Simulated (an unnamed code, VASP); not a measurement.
**GaS: VASP beside the unnamed code**

Aim: how closely do two programs agree when they are given the same cell, functional and k mesh? Of the first pair: The structure shown is the start of the unnamed-code relaxation below; VASP solves that cell, so the two are compared at the walk's first step.

Calculated with the unnamed code; plane waves, with VASP 6.6.1 beside it; PBE with D3(BJ).

## (1) The starting structure

The cell holds 8 atoms: 4 S and 4 Ga. Its edges and angles: a = 3.585 Å, b = 3.585 Å, c = 27.400 Å, α = 90.0°, β = 90.0°, γ = 120.0°. It derives from GaS. As first built, before any earlier steps moved the atoms or strained the cell (in the runner's words): kind sheets cut from a layered crystal; sheets 2. Vacuum lies along c.

## (2) the unnamed code: relaxation, PBE with D3(BJ)

The unnamed code runs on its default PAW (the set named soft_2) files.

The two programs are compared at the cell with which this relaxation starts, whose forces are those of its first step.

input.yaml reads:

```yaml
crystal:
  lattice:
    - [3.585, 0.0, 0.0]
    - [-1.7925, 3.104701073, 0.0]
    - [0.0, 0.0, 27.4]
  atoms:
    - { symbol: S, position: [0.333333333, 0.666666667, 0.726277372] }
    - { symbol: Ga, position: [0.666666667, 0.333333333, 0.686678832] }
    - { symbol: Ga, position: [0.666666667, 0.333333333, 0.596167883] }
    - { symbol: S, position: [0.333333333, 0.666666667, 0.556569343] }
    - { symbol: S, position: [0.666666667, 0.333333333, 0.443430657] }
    - { symbol: Ga, position: [0.333333333, 0.666666667, 0.403832117] }
    - { symbol: Ga, position: [0.333333333, 0.666666667, 0.313321168] }
    - { symbol: S, position: [0.666666667, 0.333333333, 0.273722628] }
kpoints:
  mp_grid: { grid: [6, 6, 1] }
scf:
  occupations: { method: fermi_dirac, width: 0.02 }
  n_extra_bands: 8
hamiltonian:
  xc: pbe
  pseudopotentials: { kind: paw }
  dispersion: d3bj
output:
  forces: true
  write_potential: true
  volumetric_format: []
relax:
  f_tol: 0.03
  max_steps: 45
  cell: { fix: [c, alpha, beta] }
```

On the command line:

```sh
$ dft run input.yaml --threads 4 --pin off --max-ram 8192MiB --backend cpu --events-out ev --progress --plain --runs-dir out
```

Numbers of over 12 decimals in the logs are rounded to 6 here.

What it wrote:

```text
scf.n_extra_bands = 8 over 38 filled bands (N_el = 76.0): the run solves 46 bands
Engine: dft, x86_64-unknown-linux-gnu
Pseudopotentials: kind: paw
Pseudopotential: S, paw, valence charge 6, recommended cutoff 420 eV (normal), S.paw
Pseudopotential: Ga, paw, valence charge 13, recommended cutoff 420 eV (normal), Ga.paw
Functional definition: PBE
  parameter kappa = 0.804
  parameter beta = 0.066725
  exchange = pbe_x(kappa = kappa, mu = beta*pi^2/3)
  correlation = pbe_c(beta = beta)
Crystal: 8 atoms, lattice volume = 304.972 Å³
Basis set: ecut = 420 eV, 5857 PW (Γ), exchange–correlation on 48×48×384 points (8 copies of the dense FFT grid, shifted against one another)
Bands: 46, of which v1, the nominal top of the filled ones, is band 38 counted from 1 (37 counted from 0)
Symmetry: 12 space group operations
Space group: P-3m1 (ITA 164), of the structure as read, at distance tolerance 6.7e-5 Å
k-points: 7 of 36
Non-local potential: S, projectors of the file, l = 0: 2, l = 1: 2, l = 2: 2
Non-local potential: Ga, projectors of the file, l = 0: 2, l = 1: 2, l = 2: 3, l = 3: 1
PAW form: soft (Blöchl's): semilocal exchange-correlation on the pseudo side does not see the compensation charge
PAW one-centre angular grid: S, 110 points (default); XC on 64 Gauss nodes
PAW one-centre angular grid: Ga, 590 points (default); XC on 64 Gauss nodes
Initial density: superposition of atomic densities (neutral atoms: chi_scale 0, normalization atom), corrected by the library's trained network
Initial wavefunctions: pseudopotential atomic-orbital guess
Functional: x = pbe(κ = 0.804, μ = 0.219515), c = pbe(β = 0.066725)
SCF iter   1: F=—  HF=-18747.435074 eV  |F-HF|=—  |Δ(HF+E_count)|=         —  Δρ=1.35e-3  dr2=3.70e-2  ethr=1.77e-3  ⟨swp⟩=8.0  Hψ=1347  notcnv=0
preconditioner: auto → Resta (q_TF=auto, 2.164 Å⁻¹)  ε∞=2.7  [insulator: Δε(μ)=2.104 eV  Ē_g=14.145 eV  σ=0.020 eV  W_gap=1.00  n_scr=60 (ndim 8)  ℏωp=18.5 eV  f_vac=0.439  D(μ)=0.00/eV (n_scr^D=0)  ε∞_Penn≈2.7  vacuum switching on, ρ_ref=1.5e-2 e/Å³]
SCF iter   2: F=—  HF=-18747.429587 eV  |F-HF|=—  |Δ(HF+E_count)|=   5.49e-3  Δρ=9.39e-4  dr2=1.63e-2  ethr=4.87e-5  ⟨swp⟩=3.1  Hψ=696  notcnv=0  defer=28
SCF iter   3: F=—  HF=-18747.427836 eV  |F-HF|=—  |Δ(HF+E_count)|=   1.75e-3  Δρ=4.15e-4  dr2=5.01e-4  ethr=2.14e-5  ⟨swp⟩=2.1  Hψ=367  notcnv=0  defer=28
SCF iter   4: F=—  HF=-18747.428405 eV  |F-HF|=—  |Δ(HF+E_count)|=   5.69e-4  Δρ=1.21e-4  dr2=6.66e-5  ethr=6.60e-7  ⟨swp⟩=2.0  Hψ=540  notcnv=0  defer=28
SCF iter   5: F=—  HF=-18747.428494 eV  |F-HF|=—  |Δ(HF+E_count)|=   8.87e-5  Δρ=4.90e-5  dr2=7.87e-6  ethr=8.76e-8  ⟨swp⟩=2.0  Hψ=568  notcnv=0  defer=28
SCF iter   6: F=—  HF=-18747.428499 eV  |F-HF|=—  |Δ(HF+E_count)|=   5.10e-6  Δρ=1.55e-5  dr2=1.34e-6  ethr=1.04e-8  ⟨swp⟩=2.0  Hψ=562  notcnv=0  defer=28
SCF iter   7: F=—  HF=-18747.428499 eV  |F-HF|=—  |Δ(HF+E_count)|=   2.85e-7  Δρ=5.19e-6  dr2=1.00e-7  ethr=1.76e-9  ⟨swp⟩=2.0  Hψ=560  notcnv=0  defer=28
SCF iter   8: F=-18747.428499 eV  HF=-18747.428499 eV  |F-HF|=1.01e-8  |Δ(HF+E_count)|=   3.02e-7  Δρ=2.31e-6  dr2=1.54e-8  ethr=1.32e-10  ⟨swp⟩=9.4  Hψ=2343  notcnv=0
SCF 1 converged in 8 iterations: F = -18747.428499 eV  dr2 = 1.54e-8
  greatest PAW one-centre occupation: 0.995 electrons in one spin orbital (limit 2), on the Ga atom at site 6 (counted from 0), in its partial waves of l = 2
relax step   1: F+E_penalty+E_count = -18747.42849940 eV  Δ(F+E_penalty+E_count) = +0.000e0 eV  max|allowed force component| = 2.782e-1 eV/Å  Δτ_max = 0.0000 Å  P = +0.074 GPa  Ω = 304.972 Å³  fix = [c, alpha, beta]  reactions: c -0.367 GPa  (8 SCF iters, dr2 threshold 1.00e-7 eV, accepted)
Crystal: 8 atoms, lattice volume = 305.915 Å³
Initial density: handed on by an earlier stage of this run
Initial wavefunctions: those handed on with the density
iter 1 solved again at ethr=2.46e-6 eV; its pass at ethr=3.10e-3 eV (dr2=1.87e-3 eV) is discarded
SCF iter   1: F=—  HF=-18747.435718 eV  |F-HF|=—  |Δ(HF+E_count)|=         —  Δρ=1.32e-3  dr2=2.21e-3  ethr=2.46e-6  ⟨swp⟩=3.6  Hψ=1682  notcnv=0
preconditioner: auto → Resta (q_TF=auto, 2.163 Å⁻¹)  ε∞=2.7  [insulator: Δε(μ)=2.122 eV  Ē_g=14.137 eV  σ=0.020 eV  W_gap=1.00  n_scr=60 (ndim 8)  ℏωp=18.5 eV  f_vac=0.440  D(μ)=0.00/eV (n_scr^D=0)  ε∞_Penn≈2.7  vacuum switching on, ρ_ref=1.4e-2 e/Å³]
SCF iter   2: F=—  HF=-18747.435671 eV  |F-HF|=—  |Δ(HF+E_count)|=   4.78e-5  Δρ=6.40e-4  dr2=5.85e-4  ethr=2.46e-6  ⟨swp⟩=2.1  Hψ=404  notcnv=0
SCF iter   3: F=—  HF=-18747.435861 eV  |F-HF|=—  |Δ(HF+E_count)|=   1.91e-4  Δρ=2.90e-4  dr2=3.01e-4  ethr=7.69e-7  ⟨swp⟩=2.0  Hψ=386  notcnv=0
SCF iter   4: F=—  HF=-18747.435866 eV  |F-HF|=—  |Δ(HF+E_count)|=   4.62e-6  Δρ=5.58e-5  dr2=3.23e-5  ethr=3.96e-7  ⟨swp⟩=1.9  Hψ=359  notcnv=0
[...]
SCF iter   1: F=—  HF=-18747.434432 eV  |F-HF|=—  |Δ(HF+E_count)|=         —  Δρ=9.07e-5  dr2=5.73e-7  ethr=4.85e-8  ⟨swp⟩=4.4  Hψ=2603  notcnv=0
preconditioner: auto → Resta (q_TF=auto, 2.163 Å⁻¹)  ε∞=2.7  [insulator: Δε(μ)=2.098 eV  Ē_g=14.131 eV  σ=0.020 eV  W_gap=1.00  n_scr=60 (ndim 8)  ℏωp=18.5 eV  f_vac=0.441  D(μ)=0.00/eV (n_scr^D=0)  ε∞_Penn≈2.7  vacuum switching on, ρ_ref=1.4e-2 e/Å³]
SCF iter   2: F=—  HF=-18747.435653 eV  |F-HF|=—  |Δ(HF+E_count)|=   1.22e-3  Δρ=4.56e-5  dr2=1.45e-7  ethr=7.55e-10  ⟨swp⟩=2.9  Hψ=620  notcnv=0
SCF iter   3: F=—  HF=-18747.436184 eV  |F-HF|=—  |Δ(HF+E_count)|=   5.31e-4  Δρ=4.24e-6  dr2=3.55e-8  ethr=1.91e-10  ⟨swp⟩=4.0  Hψ=727  notcnv=0
SCF iter   4: F=—  HF=-18747.436196 eV  |F-HF|=—  |Δ(HF+E_count)|=   1.22e-5  Δρ=3.42e-7  dr2=1.13e-9  ethr=4.68e-11  ⟨swp⟩=2.4  Hψ=609  notcnv=0
SCF iter   5: F=—  HF=-18747.436196 eV  |F-HF|=—  |Δ(HF+E_count)|=   5.92e-9  Δρ=1.96e-7  dr2=3.50e-10  ethr=1.48e-12  ⟨swp⟩=2.3  Hψ=448  notcnv=0
SCF iter   6: F=—  HF=-18747.436196 eV  |F-HF|=—  |Δ(HF+E_count)|=   4.43e-8  Δρ=1.13e-7  dr2=1.99e-10  ethr=1.00e-12  ⟨swp⟩=2.0  Hψ=386  notcnv=0
SCF iter   7: F=-18747.436196 eV  HF=-18747.436196 eV  |F-HF|=9.46e-9  |Δ(HF+E_count)|=   6.74e-9  Δρ=5.14e-8  dr2=4.44e-11  ethr=1.00e-12  ⟨swp⟩=6.4  Hψ=1771  notcnv=0
SCF 4 converged in 7 iterations: F = -18747.436196 eV  dr2 = 4.44e-11
relax step   4: F+E_penalty+E_count = -18747.43619611 eV  Δ(F+E_penalty+E_count) = -1.016e-4 eV  max|allowed force component| = 2.164e-2 eV/Å  Δτ_max = 0.0000 Å  P = +0.012 GPa  Ω = 306.025 Å³  fix = [c, alpha, beta]  reactions: c +0.014 GPa  stress off target by 1.13e-2 GPa on what of the cell is left free  SCF on the basis re-selected at this cell (its energy is not comparable with the rows above)  (7 SCF iters)
basis re-selected at this cell: Δ(F+E_penalty+E_count) = -1.016e-4 eV, ΔP = +0.000 GPa vs the last step (what re-selecting the basis moved, of the pressure what is left beyond the Pulay correction that the steps carried, after the strain that the cell walked since its last selection, with what the two solves' SCF thresholds leave and, on support functions, any second-order correction that the steps lacked; it is no measure of the basis error at this ecutwfc). The dense FFT grid was sized anew with the basis: this SCF ran on 25×25×192 points, the steps before it on 24×24×192, so part of this shift can come from that change (see relax.cell in the input reference). [rest of the remark cut]
WARN: The output density's exchange-correlation potential varies sharply where the density is thin. Do not read a vacuum level from v_tot or v_xc, or from such a field of the output density. On a cell that repeats whose density bears no net charge and no dipole along the vacuum's axis use v_es (v_loc + v_h of the components); under efield.dipole_correction with no amplitude use v_es + v_field, which holds any externa [...]
SCF converged after 7 iterations
Free energy (F): -18747.436196 eV
Harris-Foulkes:  -18747.436196 eV  (|F-HF|=9.46e-9)
Internal energy: -18747.436196 eV  (E = F + TS)
E sigma→0 (E₀):  -18747.436196 eV
Fermi energy:    1.780810 eV
--- Per-component energies (eV) ---
  E_band       = -709.617412
  E_kinetic    = 888.232283
  E_local      = -56438.339016  (includes V_loc(G=0)·N_el)
  E_nonlocal   = 1815.224196
  E_hartree    = 27636.543766
  E_xc         = -663.398973
  E_vxc        = -579.795489  (∫ρ·V_xc dr)
  E_paw        = -10358.575075  (= ΣΔE_a)
  E_vpaw       = -1668.027983  (= ΣTr[D̂ρ^β])
  E_aug_tail   = -0.000439  (compensation charges beyond the density's cutoff)
  E_ewald      = 18374.808096
  E_disp       = -1.931034  (pairwise vdW)
  E_smearing   = -0.000000  (= −TS)
  E_closure    = 0.000000  (closes the sum)
  Σ components = -18747.436196   (vs F -18747.436196, Δ=0.00e0)
--- Forces (eV/Å), atoms counted from 1 ---
  atom   1  S      0.00000000    -0.00000000    -0.00877567
  atom   2  Ga     0.00000000     0.00000000     0.01739246
  atom   3  Ga     0.00000000     0.00000000    -0.01797878
  atom   4  S      0.00000000    -0.00000000     0.02163518
  atom   5  S      0.00000000     0.00000000    -0.02163518
  atom   6  Ga     0.00000000    -0.00000000     0.01797878
  atom   7  Ga     0.00000000    -0.00000000    -0.01739246
  atom   8  S      0.00000000     0.00000000     0.00877567
  max |Σ_I F_I| component: 1.85e-17 eV/Å
--- Stress (GPa, compression-positive) ---
        0.011328       0.000000       0.000000
        0.000000       0.011328       0.000000
        0.000000       0.000000       0.013581
  P = ⅓ Tr σ = 0.0121 GPa (0.121 kbar)
--- Band table (eV; the first three rows and the last of 7) ---
  k-point 0: bands = [... 34 lower, -0.2689, -0.2689, 0.0145, 0.7344, 2.9311, 3.3102, 4.0375, 4.1538, ... 4 higher]
  k-point 1: bands = [... 34 lower, -0.6651, -0.6106, 0.2597, 0.7046, 3.9391, 4.0610, 4.2795, 4.4325, ... 4 higher]
  k-point 2: bands = [... 34 lower, -1.2521, -1.1811, -0.0370, 0.0175, 3.0661, 3.3452, 3.5508, 3.7549, ... 4 higher]
  k-point 6: bands = [... 34 lower, -1.2222, -1.2222, -0.8276, -0.8276, 3.0204, 3.2937, 4.3184, 4.3184, ... 4 higher]
--- Relaxed structure (3 steps of the walk, 3 accepted, 1 SCFs on fresh bases) ---
  F+E_penalty+E_count = -18747.43619611 eV   max|allowed force component| = 2.164e-2 eV/Å   (the final SCF, on the basis selected at the relaxed cell)
  cell:  # Å, volume = 306.0247 Å³
    - [3.591184, 0, 0]
    - [-1.795592, 3.110057, 0]
    - [0, 0, 27.4]
  atoms:
    - { symbol: S, position: [0.333333, 0.666667, 0.725130] }
    - { symbol: Ga, position: [0.666667, 0.333333, 0.685234] }
    - { symbol: Ga, position: [0.666667, 0.333333, 0.595892] }
    - { symbol: S, position: [0.333333, 0.666667, 0.556132] }
    - { symbol: S, position: [0.666667, 0.333333, 0.443868] }
    - { symbol: Ga, position: [0.333333, 0.666667, 0.404108] }
    - { symbol: Ga, position: [0.333333, 0.666667, 0.314766] }
    - { symbol: S, position: [0.666667, 0.333333, 0.274870] }
```

Wall time 4.9 s (4 threads of Intel Xeon Platinum 8581C at 2.10GHz (Emerald Rapids), shared host); peak memory 0.81 GiB.

(Part 1 of 2 ends here.)

[Lines on the potential files, build, host, timing and source positions are cut from VASP's logs without a mark.]

[Logs are printed without paths, hosts, clocks, repeated set-up lines and the standing remarks that a program may print on its own settings, such as how far it seeks lower states.]

[Hosts, paths, dates, database ids (printed as entryN), source tags and the programs' standing remarks are cut or masked in the printed files.]

[VASP runs that did not converge can be left out without a line of their own.]
